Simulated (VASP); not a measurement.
# MgPd (Pm-3m) in VASP: single point with PBE

Aim: the single point of MgPd with PBE.

Everything below comes from runs of VASP 6.6.1. Logs are shortened: lines on timing, memory, paths and dates and some standing lists are left out, and cuts for length are marked.

## (1) The structure

Symmetry: Pm-3m, No. 221, cubic system. Conventional cell: a = 3.131 Å, b = 3.131 Å, c = 3.131 Å, α = 90.00°, β = 90.00°, γ = 90.00°. Mg (site symmetry m-3m) has 8 Pd at 2.71 Å as nearest neighbours. Around Pd (site symmetry m-3m) lie 8 Mg at 2.71 Å.

## (2) Single point, PBE

Input file INCAR:

```
PREC = Accurate
ENCUT = 520
EDIFF = 1E-7
ISMEAR = -1
SIGMA = 0.1
LREAL = F
LASPH = T
NELM = 80
ALGO = Fast
ISIF = 2
LWAVE = F
LCHARG = T
GGA = PE
LELF = T
LVHAR = T
NBANDS = 13
```

Input file KPOINTS:

```
Automatic mesh
0
Gamma
  11 11 11
```

Input file POSCAR:

```
MgPd
1.0
    3.1307110000      0.0000000000      0.0000000000
    0.0000000000      3.1307110000      0.0000000000
    0.0000000000      0.0000000000      3.1307110000
Mg Pd
1 1
Direct
    0.0000000000      0.0000000000      0.0000000000
    0.5000000000      0.5000000000      0.5000000000
```

Potentials or basis: VASP PAW PBE potentials, release 64 (Mg, Pd).

Command:

```sh
$ cat potpaw_PBE.64/Mg/POTCAR potpaw_PBE.64/Pd/POTCAR > POTCAR
$ mpirun -np 1 vasp_std > vasp.out
```

OUTCAR:

```text
PREC = Accurate
   ENCUT = 520
   EDIFF = 1E-7
   ISMEAR = -1
   LREAL = F
   LASPH = T
   NELM = 80
   ISIF = 2
   GGA = PE

 ion  position               nearest neighbor table
   1  0.000  0.000  0.000-   2 2.71   2 2.71   2 2.71   2 2.71   2 2.71   2 2.71   2 2.71   2 2.71

   2  0.500  0.500  0.500-   1 2.71   1 2.71   1 2.71   1 2.71   1 2.71   1 2.71   1 2.71   1 2.71

  LATTYP: Found a simple cubic cell.
 ALAT       =     3.1307110000

  Lattice vectors:

 A1 = (   3.1307110000,   0.0000000000,   0.0000000000)
 A2 = (   0.0000000000,   3.1307110000,   0.0000000000)
 A3 = (   0.0000000000,   0.0000000000,   3.1307110000)

Analysis of symmetry for initial positions (statically):
=====================================================================
 Subroutine PRICEL returns:
 Original cell was already a primitive cell.

 Routine SETGRP: Setting up the symmetry group for a
 simple cubic supercell.

 Subroutine GETGRP returns: Found 48 space group operations
 (whereof 48 operations were pure point group operations)
 out of a pool of 48 trial point group operations.

The static configuration has the point symmetry O_h .

Analysis of symmetry for dynamics (positions and initial velocities):
=====================================================================
 Subroutine PRICEL returns:
 Original cell was already a primitive cell.

 Routine SETGRP: Setting up the symmetry group for a
 simple cubic supercell.

 Subroutine GETGRP returns: Found 48 space group operations
 (whereof 48 operations were pure point group operations)
 out of a pool of 48 trial point group operations.

The dynamic configuration has the point symmetry O_h .

 Subroutine INISYM returns: Found 48 space group operations
 (whereof 48 operations are pure point group operations),
 and found     1 'primitive' translations

----------------------------------------------------------------------------------------

                                     Primitive cell

  volume of cell :      30.6852

  direct lattice vectors                    reciprocal lattice vectors
     3.130711000  0.000000000  0.000000000     0.319416260  0.000000000  0.000000000
     0.000000000  3.130711000  0.000000000     0.000000000  0.319416260  0.000000000
     0.000000000  0.000000000  3.130711000     0.000000000  0.000000000  0.319416260

  length of vectors
     3.130711000  3.130711000  3.130711000     0.319416260  0.319416260  0.319416260

  position of ions in fractional coordinates (direct lattice)
     0.000000000  0.000000000  0.000000000
     0.500000000  0.500000000  0.500000000

  ion indices of the primitive-cell ions
   primitive index   ion index
                 1           1
                 2           2

----------------------------------------------------------------------------------------

 KPOINTS: Automatic mesh

Automatic generation of k-mesh.
 Grid dimensions read from file:
 generate k-points for:   11   11   11

 Generating k-lattice:

  Cartesian coordinates                     Fractional coordinates (reciprocal lattice)
     0.029037842  0.000000000  0.000000000     0.090909091  0.000000000  0.000000000
     0.000000000  0.029037842  0.000000000     0.000000000  0.090909091  0.000000000
     0.000000000  0.000000000  0.029037842     0.000000000  0.000000000  0.090909091

  Length of vectors
     0.029037842  0.029037842  0.029037842

  Shift w.r.t. Gamma in fractional coordinates (k-lattice)
     0.000000000  0.000000000  0.000000000

 Subroutine IBZKPT returns following result:
 ===========================================

 Found     56 irreducible k-points:

 Following reciprocal coordinates:
            Coordinates               Weight
  0.000000  0.000000  0.000000      1.000000
  0.090909  0.000000  0.000000      6.000000
  0.181818  0.000000  0.000000      6.000000
  0.272727  0.000000  0.000000      6.000000
  0.363636  0.000000  0.000000      6.000000
  0.454545  0.000000  0.000000      6.000000
[... 16 lines left out ...]
  0.181818  0.090909  0.090909     24.000000
  0.272727  0.090909  0.090909     24.000000
 [... further k-points ...]
   k-points           NKPTS =     56   k-points in BZ     NKDIM =     56   number of bands    NBANDS=     13
   number of dos      NEDOS =    301   number of ions     NIONS =      2
   total plane-waves  NPLWV =  13824
   dimension x,y,z NGX =    24 NGY =   24 NGZ =   24
   dimension x,y,z NGXF=    48 NGYF=   48 NGZF=   48
   ions per type =               1   1
   NGX,Y,Z   is equivalent  to a cutoff of  12.74, 12.74, 12.74 a.u.
   NGXF,Y,Z  is equivalent  to a cutoff of  25.49, 25.49, 25.49 a.u.
 SYSTEM =  unknown system
   PREC   = accura    normal or accurate (medium, high low for compatibility)
   ISTART =      0    job   : 0-new  1-cont  2-samecut
   ICHARG =      2    charge: 1-file 2-atom 10-const
   ISPIN  =      1    spin polarized calculation?
   LNONCOLLINEAR =      F non collinear calculations
   LSORBIT =      F    spin-orbit coupling
   LASPH  =      T    aspherical Exc in radial PAW
   ENCUT  =  520.0 eV  38.22 Ry    6.18 a.u.   5.82  5.82  5.82*2*pi/ulx,y,z
   NELM   =     80;   NELMIN=  2; NELMDL= -5     # of ELM steps
   EDIFF  = 0.1E-06   stopping-criterion for ELM
   LREAL  =      F    real-space projection
   EDIFFG = 0.1E-05   stopping-criterion for IOM
   NSW    =      0    number of steps for IOM
   IBRION =     -1    ionic relax: 0-MD 1-quasi-New 2-CG
   NFREE  =      0    steps in history (QN), initial steepest desc. (CG)
   ISIF   =      2    stress and relaxation
   ISYM   =      2    0-nonsym 1-usesym 2-fastsym
   POTIM  = 0.5000    time-step for ionic-motion
   TEBEG  =    0.0;   TEEND  =   0.0 temperature during run
   PSTRESS=    0.0 pullay stress
   NELECT =      12.0000    total number of electrons
   NUPDOWN=      -1.0000    fix difference up-down
   EMIN   =  10.00;   EMAX   =-10.00  energy-range for DOS
   EFERMI =   0.00;   METHOD = LEGACY
   ISMEAR =    -1;   SIGMA  =   0.10  broadening in eV -4-tet -1-fermi 0-gaus
   EFERMI_NEDOS =   21; number of points for ismear=-14 and -15
   IALGO  =     68    algorithm
   IMIX   =      4    mixing-type and parameters
     AMIX     =   0.40;   BMIX     =  1.00
     AMIX_MAG =   1.60;   BMIX_MAG =  1.00
  volume/ion in A,a.u.               =      15.34       103.54
  Fermi-wavevector in a.u.,A,eV,Ry     =   1.197179  2.262339 19.500367  1.433237
  Thomas-Fermi vector in A             =   2.333100
   LORBIT       =      0    0 simple, 1 ext, 2 COOP (PROOUT), +10 PAW based schemes
   GGA     = PE    functional components
   LHFCALC =     F    Hartree Fock is set to
   AEXX    =    0.0000 exact exchange contribution
   IVDW    =     0    specifies the selected vdW correction
   LEPSILON=     F    determine dielectric tensor
   LRPA    =     F    only Hartree local field effects (RPA)
 non-spin polarized calculation
 RMM-DIIS sequential band-by-band and
  energy-cutoff  :      520.00
  volume of cell :       30.69
 maximum number of plane-waves:       840
 NGX is ok and might be reduce to    24
   NGX = 11   NGY = 11   NGZ = 11

 number of electron      12.0000008 magnetization

 Free energy of the ion-electron system (eV)
  ---------------------------------------------------
  ext. energy  EPLUGINS =         0.00000000
  ---------------------------------------------------
  free energy    TOTEN  =        -8.15750400 eV

  energy without entropy =       -8.12656404  energy(sigma->0) =       -8.14203402

 E-fermi :   7.1845     XC(G=0): -11.3441

 val. band max:        7.1411689518   @ k =   0.4545   0.1818   0.0909
 cond. band min:       7.2013378640   @ k =   0.4545   0.2727   0.0000
 fundamental gap:      0.0601689123
 Fermi energy:         7.1845333686

 k-point     1 :       0.0000    0.0000    0.0000
  band No.  band energies     occupation
      1      -0.6736      2.00000
      2       2.9303      2.00000
      3       2.9303      2.00000
      4       4.9998      2.00000
      5       4.9998      2.00000
      6       4.9998      2.00000
      7      14.2924      0.00000
      8      14.2924      0.00000
      9      14.2924      0.00000
     10      17.0555      0.00000
     11      17.0555      0.00000
     12      22.0002      0.00000
     13      26.7559      0.00000

 k-point     2 :       0.0909    0.0000    0.0000
  band No.  band energies     occupation
      1      -0.5336      2.00000
      2       2.9588      2.00000
      3       2.9907      2.00000
      4       4.9280      2.00000
      5       4.9280      2.00000
      6       5.0080      2.00000
      7      13.1565      0.00000
      8      14.4846      0.00000
      9      14.4846      0.00000
     10      16.9445      0.00000
     11      17.9525      0.00000
     12      22.4965      0.00000
     13      26.0500      0.00000

 k-point     3 :       0.1818    0.0000    0.0000
  band No.  band energies     occupation
      1      -0.1259      2.00000
      2       3.0366      2.00000
      3       3.1549      2.00000
      4       4.7441      2.00000
      5       4.7441      2.00000
      6       5.0300      2.00000
      7      11.2878      0.00000
      8      15.0241      0.00000
      9      15.0241      0.00000
     10      16.6443      0.00000
     11      19.0627      0.00000
     12      24.0205      0.00000
     13      24.6478      0.00000
[... 305 lines left out ...]
 k-point    23 :       0.1818    0.0909    0.0909
  band No.  band energies     occupation
      1       0.1441      2.00000
      2       3.1414      2.00000
      3       3.2358      2.00000
      4       4.6696      2.00000
      5       4.6736      2.00000
      6       4.8853      2.00000
      7      11.5536      0.00000
      8      13.7441      0.00000
      9      14.2491      0.00000
     10      18.0851      0.00000
     11      19.8001      0.00000
     12      23.5487      0.00000
     13      23.5757      0.00000

 k-point    24 :       0.2727    0.0909    0.0909
  band No.  band energies     occupation
      1       0.7635      2.00000
      2       3.2465      2.00000
      3       3.4310      2.00000
      4       4.4267      2.00000
      5       4.5018      2.00000
      6       4.9156      2.00000
      7       9.7324      0.00000
      8      14.3422      0.00000
      9      14.9547      0.00000
     10      17.6895      0.00000
     11      20.9593      0.00000
     12      21.9184      0.00000
     13      22.5712      0.00000

 [... further k-points ...]

------------------------ aborting loop because EDIFF is reached ----------------------------------------

  FORCE on cell =-STRESS in cart. coord.  units (eV):
  Direction    XX          YY          ZZ          XY          YZ          ZX
  --------------------------------------------------------------------------------------
  -------------------------------------------------------------------------------------
  Total        1.0888144      1.0888144      1.0888144     -0.0000000      0.0000000      0.0000000
  in kB       56.8506590     56.8506590     56.8506590     -0.0000000      0.0000000      0.0000000
  external PRESSURE =      56.8506590 kB  Pullay stress =       0.0000000 kB

 VOLUME and BASIS-vectors are now :
 -----------------------------------------------------------------------------
  energy-cutoff  :      520.00
  volume of cell :       30.69
      direct lattice vectors                 reciprocal lattice vectors
     3.130711000  0.000000000  0.000000000     0.319416260  0.000000000  0.000000000
     0.000000000  3.130711000  0.000000000     0.000000000  0.319416260  0.000000000
     0.000000000  0.000000000  3.130711000     0.000000000  0.000000000  0.319416260

 POSITION                                       TOTAL-FORCE (eV/Angst)
 -----------------------------------------------------------------------------------
      0.00000      0.00000      0.00000         0.000000      0.000000      0.000000
      1.56536      1.56536      1.56536         0.000000      0.000000      0.000000
 -----------------------------------------------------------------------------------
    total drift:                                0.000000     -0.000000     -0.000000

  FREE ENERGIE OF THE ION-ELECTRON SYSTEM (eV)
  ---------------------------------------------------
  free  energy   TOTEN  =        -8.1575040028 eV

  energy  without entropy=       -8.1265640371  energy(sigma->0) =       -8.14203402
```

It took 34 s on 1 thread of AMD EPYC, shared host; peak memory 0.12 GiB.

Results:

```yaml
Free_energy: -8.1575 eV
Pressure: 5.7 GPa
Band_gap_on_the_k_mesh: none (metal or under the smearing width)
```
